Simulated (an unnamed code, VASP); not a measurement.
## Cross-check of Te2Pt (Moncheite) between VASP and the unnamed code

Wanted: the spread between two codes on one cell, functional and k mesh. The cell is taken from a series of runs on this material, whose earlier steps may have relaxed, scaled, displaced or heated it; both programs get it as it stands.

Calculated with the unnamed code; plane waves, with VASP 6.6.1 beside it; PBE.

## (1) Set-up

The structure is trigonal, space group P-3m1 (No. 164). The conventional cell has a = 4.092 Å, b = 4.092 Å, c = 5.353 Å, α = 90.00°, β = 90.00°, γ = 120.00°. Nearest to Te lie 3 Pt at 2.73 Å. Nearest to Pt lie 6 Te at 2.73 Å. Farther neighbours and most contacts between anions are not listed.

## (2) the unnamed code: zone-centre phonons, PBE

The unnamed code runs on its default PAW (the set named soft_2) files.

Second derivatives magnify differences that forces hide, and they need a tight electronic threshold.

File input.yaml:

```yaml
crystal:
  lattice:
    - [4.0917174403, 0.0, 0.0]
    - [-2.0458587201, 3.5435312484, 0.0]
    - [0.0, 0.0, 5.3534220136]
  atoms:
    - { symbol: Te, position: [0.3333333333, 0.6666666667, 0.2542407917] }
    - { symbol: Te, position: [0.6666666667, 0.3333333333, 0.7457592083] }
    - { symbol: Pt, position: [0.0, 0.0, 0.0] }
kpoints:
  mp_grid: { grid: [4, 4, 4] }
hamiltonian:
  xc: pbe
scf:
  occupations: { method: methfessel_paxton, width: 0.2 }
output:
  eigenvalues: true
phonons:
  method: dfpt
  qmesh: [2, 2, 2]
  temperatures: { t_max: 1000, t_step: 50 }
  qpath:
    path:
      - [[0.0, 0.0, 0.0], [0.5, 0.0, 0.0], [0.33333333, 0.33333333, 0.0], [0.0, 0.0, 0.0], [0.0, 0.0, 0.5], [0.5, 0.0, 0.5], [0.33333333, 0.33333333, 0.5], [0.0, 0.0, 0.5]]
      - [[0.5, 0.0, 0.5], [0.5, 0.0, 0.0]]
      - [[0.33333333, 0.33333333, 0.5], [0.33333333, 0.33333333, 0.0]]
    npoints: 10
```

On the command line:

```sh
$ dft run input.yaml --threads 8 --pin off --max-ram 16384MiB --backend cpu --events-out ev --progress --plain --runs-dir out
```

Numbers of over 12 decimals in the logs are rounded to 6 here.

Output:

```text
Warning: phonons: the dynamical matrix that this run interpolates holds no multipole term above the dipole-dipole one, and a site of this crystal is no centre of inversion, so its interpolated transverse optical and acoustic branches and sound speeds can stay off near Gamma, and the density of states and the thermodynamics with them. What a run solves at a wave vector of phonons.qpoints, Gamma apart, where the deck admits one, is free of this, and under fd what a larger phonons.supercell samples
Engine: dft, aarch64-unknown-linux-gnu
Pseudopotentials: kind: paw
Pseudopotential: Te, paw, valence charge 16, recommended cutoff 420 eV (normal), Te.paw
Pseudopotential: Pt, paw, valence charge 18, recommended cutoff 420 eV (normal), Pt.paw
Functional definition: PBE
  parameter kappa = 0.804
  parameter beta = 0.066725
  exchange = pbe_x(kappa = kappa, mu = beta*pi^2/3)
  correlation = pbe_c(beta = beta)
Crystal: 3 atoms, lattice volume = 77.620 Å³
Basis set: ecut = 420 eV, 1553 PW (Γ), exchange–correlation on 60×60×72 points (8 copies of the dense FFT grid, shifted against one another)
Bands: 30, of which v1, the nominal top of the filled ones, is band 25 counted from 1 (24 counted from 0)
Symmetry: 12 space group operations
k-points: 13 of 64
Non-local potential: Te, projectors of the file, l = 0: 2, l = 1: 2, l = 2: 2, l = 3: 2
Non-local potential: Pt, projectors of the file, l = 0: 3, l = 1: 2, l = 2: 2, l = 3: 1
PAW form: soft (Blöchl's): semilocal exchange-correlation on the pseudo side does not see the compensation charge
PAW one-centre angular grid: Te, 590 points (default); XC on 64 Gauss nodes
PAW one-centre angular grid: Pt, 590 points (default); XC on 64 Gauss nodes
Initial density: superposition of atomic densities (neutral atoms: chi_scale 0, normalization atom), corrected by the library's trained network
Initial wavefunctions: pseudopotential atomic-orbital guess
Functional: x = pbe(κ = 0.804, μ = 0.219515), c = pbe(β = 0.066725)
SCF iter   1: F=—  HF=-26484.124759 eV  |F-HF|=—  |Δ(HF+E_count)|=         —  Δρ=3.62e-3  dr2=1.22e-2  ethr=1.77e-3  ⟨swp⟩=6.1  Hψ=1623  notcnv=0
preconditioner: auto → LDOS  [insulator: Δε(μ)=0.137 eV  Ē_g=8.743 eV  σ=0.200 eV  W_gap=0.54  n_scr=22 (ndim 8)  ℏωp=19.8 eV  f_vac=0.019  D(μ)=1.30/eV (n_scr^D=2)  ε∞_Penn≈6.1  β→1.0]
SCF iter   2: F=—  HF=-26484.126239 eV  |F-HF|=—  |Δ(HF+E_count)|=   1.48e-3  S|Δr|=    0.00e0  Δρ=3.11e-3  dr2=1.37e-2  ethr=2.45e-5  ⟨swp⟩=2.0  Hψ=811  notcnv=0
SCF iter   3: F=—  HF=-26484.122085 eV  |F-HF|=—  |Δ(HF+E_count)|=   4.15e-3  S|Δr|=    0.00e0  Δρ=5.37e-4  dr2=2.52e-4  ethr=2.45e-5  ⟨swp⟩=2.0  Hψ=656  notcnv=0
SCF iter   4: F=—  HF=-26484.121994 eV  |F-HF|=—  |Δ(HF+E_count)|=   9.09e-5  S|Δr|=    0.00e0  Δρ=5.99e-5  dr2=2.20e-6  ethr=5.05e-7  ⟨swp⟩=2.0  Hψ=658  notcnv=0
SCF iter   5: F=—  HF=-26484.121999 eV  |F-HF|=—  |Δ(HF+E_count)|=   5.02e-6  S|Δr|=    0.00e0  Δρ=1.04e-5  dr2=6.73e-8  ethr=4.40e-9  ⟨swp⟩=2.1  Hψ=532  notcnv=0
SCF iter   6: F=—  HF=-26484.121999 eV  |F-HF|=—  |Δ(HF+E_count)|=   1.37e-7  S|Δr|=    0.00e0  Δρ=3.32e-6  dr2=7.84e-9  ethr=1.35e-10  ⟨swp⟩=2.0  Hψ=698  notcnv=0
SCF iter   7: F=—  HF=-26484.121999 eV  |F-HF|=—  |Δ(HF+E_count)|=   3.47e-9  S|Δr|=    0.00e0  Δρ=7.83e-7  dr2=4.89e-10  ethr=1.57e-11  ⟨swp⟩=2.0  Hψ=696  notcnv=0
SCF iter   8: F=—  HF=-26484.121999 eV  |F-HF|=—  |Δ(HF+E_count)|=  2.47e-10  S|Δr|=    0.00e0  Δρ=1.47e-7  dr2=2.24e-11  ethr=1.00e-12  ⟨swp⟩=2.5  Hψ=628  notcnv=0
SCF iter   9: F=-26484.121999 eV  HF=-26484.121999 eV  |F-HF|=3.64e-12  |Δ(HF+E_count)|=  1.09e-11  S|Δr|=    0.00e0  Δρ=3.46e-8  dr2=9.61e-13  ethr=1.00e-12  ⟨swp⟩=8.6  Hψ=1969  notcnv=0
SCF 1 converged in 9 iterations: F = -26484.121999 eV  dr2 = 9.61e-13
  greatest PAW one-centre occupation: 1.000 electrons in one spin orbital (limit 2), on the Pt atom at site 2 (counted from 0), in its partial waves of l = 0
Initial density: read from a saved state, or passed on in memory by an earlier SCF of this step, an earlier step, the calling program or the single point that the run made first
iter 1 solved again at ethr=1.77e-7 eV; its pass at ethr=3.10e-3 eV (dr2=8.85e-5 eV) is discarded
SCF iter   1: F=—  HF=-26484.122001 eV  |F-HF|=—  |Δ(HF+E_count)|=         —  Δρ=5.71e-7  dr2=4.09e-10  ethr=1.77e-7  ⟨swp⟩=3.8  Hψ=2629  notcnv=0
eigensolver tolerance schedule: the retry pair's looser diagonalisation over-reported the residual by 216492.34 of it (diagonalisation noise at an unbounded share of the residual, at the tolerance the schedule requests for it); recorded, not acted on — ethr = c·dr2/N_el stays at c = 1.0e-1
preconditioner: auto → LDOS  [insulator: Δε(μ)=0.131 eV  Ē_g=8.735 eV  σ=0.200 eV  W_gap=0.51  n_scr=22 (ndim 8)  ℏωp=19.8 eV  f_vac=0.018  D(μ)=1.42/eV (n_scr^D=8)  ε∞_Penn≈6.1  β→1.0]
SCF iter   2: F=—  HF=-26484.121999 eV  |F-HF|=—  |Δ(HF+E_count)|=   1.50e-6  S|Δr|=    0.00e0  Δρ=6.86e-7  dr2=6.92e-10  ethr=1.00e-12  ⟨swp⟩=4.0  Hψ=1147  notcnv=0
SCF iter   3: F=—  HF=-26484.121999 eV  |F-HF|=—  |Δ(HF+E_count)|=  8.37e-11  S|Δr|=    0.00e0  Δρ=3.15e-7  dr2=1.19e-10  ethr=1.00e-12  ⟨swp⟩=1.8  Hψ=415  notcnv=0
SCF iter   4: F=—  HF=-26484.121999 eV  |F-HF|=—  |Δ(HF+E_count)|=  7.28e-12  S|Δr|=    0.00e0  Δρ=2.31e-7  dr2=7.04e-11  ethr=1.00e-12  ⟨swp⟩=1.0  Hψ=390  notcnv=0
SCF iter   5: F=—  HF=-26484.121999 eV  |F-HF|=—  |Δ(HF+E_count)|=  1.82e-11  S|Δr|=    0.00e0  Δρ=1.54e-7  dr2=3.04e-11  ethr=1.00e-12  ⟨swp⟩=1.0  Hψ=390  notcnv=0
SCF iter   6: F=—  HF=-26484.121999 eV  |F-HF|=—  |Δ(HF+E_count)|=  7.28e-12  S|Δr|=    0.00e0  Δρ=1.22e-7  dr2=1.79e-11  ethr=1.00e-12  ⟨swp⟩=1.0  Hψ=390  notcnv=0
SCF iter   7: F=-26484.121999 eV  HF=-26484.121999 eV  |F-HF|=3.64e-12  |Δ(HF+E_count)|=  3.64e-12  S|Δr|=    0.00e0  Δρ=2.87e-8  dr2=1.11e-12  ethr=1.00e-12  ⟨swp⟩=2.5  Hψ=1058  notcnv=0
SCF 2 converged in 7 iterations: F = -26484.121999 eV  dr2 = 1.11e-12
phonons: the bands overlap, so this run is a metal and interpolates without the dipole-dipole term. If the crystal is really an insulator or semiconductor, its LO-TO splitting is missing
NSCF: frozen V_eff on 13 k-points
NSCF: frozen V_eff on 24 k-points
DFPT response loops at q = (0, 0, 0) (fractional): preconditioner auto → Kerker (q_TF=auto, 2.535 Å⁻¹) (partly filled bands, converged f_vac=0.018); β = 1.00, the filter's whole step (`scf.mixing.beta` (0.50) is not read by the response loops under this deck's `scf.mixing.preconditioner`; to damp them name `kerker` or `kerker_dos`, under which they read `scf.mixing.beta`, and type it under 1.00, their step now; both keys bind the ground state too); Broyden in place of MSR1
NSCF: frozen V_eff on 48 k-points
DFPT response loops at q = (0, 0, -0.5) (fractional): mixed as the last ones told, above
NSCF: frozen V_eff on 48 k-points
DFPT response loops at q = (0, -0.5, 0) (fractional): mixed as the last ones told, above
NSCF: frozen V_eff on 48 k-points
DFPT response loops at q = (0, -0.5, -0.5) (fractional): mixed as the last ones told, above
SCF converged after 9 iterations
Stability not checked: this state was not tested for a lower state beside it, because cold or Methfessel-Paxton smearing, or corrected tetrahedra, fill the levels in a way that the test cannot read (fill_not_monotonic; see scf.lower_state_search)
Free energy (F): -26484.121999 eV
Harris-Foulkes:  -26484.121999 eV  (|F-HF|=3.64e-12)
Internal energy: -26484.122619 eV  (E = F + TS)
E sigma→0 (E₀):  -26484.122154 eV
Entropy (-TS):   0.000619 eV (0.206 meV/atom)
Fermi energy:    12.773706 eV
--- Per-component energies (eV) ---
  E_band       = -744.144610
  E_kinetic    = 998.956927
  E_local      = -4703.624003  (includes V_loc(G=0)·N_el)
  E_nonlocal   = -421.519080
  E_hartree    = 2471.402540
  E_xc         = -510.754128
  E_vxc        = -511.665853  (∫ρ·V_xc dr)
  E_paw        = -18778.994855  (= ΣΔE_a)
  E_vpaw       = -1049.097559  (= ΣTr[D̂ρ^β])
  E_aug_tail   = -0.000119  (compensation charges beyond the density's cutoff)
  E_ewald      = -5539.589902
  E_smearing   = 0.000619  (= −TS)
  E_closure    = -0.000000  (closes the sum)
  Σ components = -26484.121999   (vs F -26484.121999, Δ=0.00e0)
--- Band table (eV; the first three rows and the last of 13) ---
  k-point 0: bands = [... 21 lower, 10.1581, 12.2298, 12.2298, 13.7693, 13.7693, 14.0203, 15.5978, 16.6638, ... 1 higher]
  k-point 1: bands = [... 21 lower, 10.2267, 11.8992, 11.8992, 12.6876, 14.2855, 14.2855, 16.0716, 17.5705, ... 1 higher]
  k-point 2: bands = [... 21 lower, 10.5198, 11.2126, 11.6478, 11.6478, 14.7984, 14.7984, 16.8597, 17.8532, ... 1 higher]
  k-point 12: bands = [... 21 lower, 9.4748, 9.9696, 10.1133, 10.6094, 14.4180, 14.6007, 17.5218, 18.4778, ... 1 higher]
--- Phonons (Γ-DFPT): 4 representative perturbations + reference (Σ response iterations 12) ---
  ASR residual: 1.962e-5 → 0.000e0 eV/Å²; symmetrization residual: 4.928e-5 eV/Å²
  ASR residual per site (eV/Å²): 1.92e-5 1.92e-5 1.96e-5
  Γ frequencies (cm⁻¹): 0.00 0.00 0.00 101.73 101.73 141.85 154.11 159.35 159.35
--- Phonons (arbitrary-q DFPT): 4 irreducible q on the 2×2×2 mesh ---
  q = [0.0000, 0.0000, 0.0000] (star 1, of the zone-centre solve; hermiticity 9.55e-6, symmetrization 1.85e-10): -0.00 -0.00 0.00 101.73 101.73 141.85 154.11 159.35 159.35
  q = [0.0000, 0.0000, -0.5000] (star 1, 4 solved perturbations in 74 linear systems a pass and spin channel, the states on 24 of 64 k-point pairs; hermiticity 7.57e-5, symmetrization 3.71e-5): 30.71 30.71 43.57 115.16 115.16 141.85 161.05 166.17 166.17
  q = [0.0000, -0.5000, 0.0000] (star 3, 6 solved perturbations on 24 of 64 k-point pairs; hermiticity 7.70e-6, symmetrization 2.12e-10): 61.44 75.31 98.75 106.84 111.55 140.36 146.31 154.61 162.27
  q = [0.0000, -0.5000, -0.5000] (star 3, 6 solved perturbations on 24 of 64 k-point pairs; hermiticity 1.47e-5, symmetrization 1.59e-5): 64.37 68.00 95.41 109.24 114.66 143.56 148.89 155.40 160.24
  sum rule: each row above includes the acoustic sum rule's correction from the zone centre's row sums; it moved no ω² by more than (0.20 cm⁻¹)²
  mesh force constants: q→R imaginary residual 2.30e-17; ASR residual 1.962e-5 → 0.000e0 eV/Å²; symmetrization residual 7.105e-15 eV/Å²
  interpolated dispersion: 93 rows × 9 modes
  density of states and harmonic sums: on the 18×18×12 q-mesh, interpolated from the force constants of a 2×2×2 supercell (no non-analytic term)
  largest difference from the sums on the solved wave vectors: F 1.01e-1 eV, S 1.33e-4 and C_V 3.22e-5 eV/K
  zero-point energy: 0.063765 eV/cell   skipped modes (ω ≤ 0): 3   left out of the sums: 8.57e-5 of the cell's modes: C_V's classical limit lies that fraction below 3 k_B per atom; for a crystal, a wire or a layer, F and S can be off by more, and a phonons.interpolated_qmesh denser along its periods is the remedy for the sampling
```

It took 19 s on 8 threads of Arm Neoverse V2, shared host; peak memory 0.65 GiB.

[end of part 1 of 2]

[Lines on the potential files, build, host, timing and source positions are cut from VASP's logs without a mark.]

[Logs are printed without paths, hosts, clocks, repeated set-up lines and the standing remarks that a program may print on its own settings, such as how far it seeks lower states.]

[Hosts, paths, dates, database ids (printed as entryN), source tags and the programs' standing remarks are cut or masked in the printed files.]

[VASP runs that did not converge can be left out without a line of their own.]
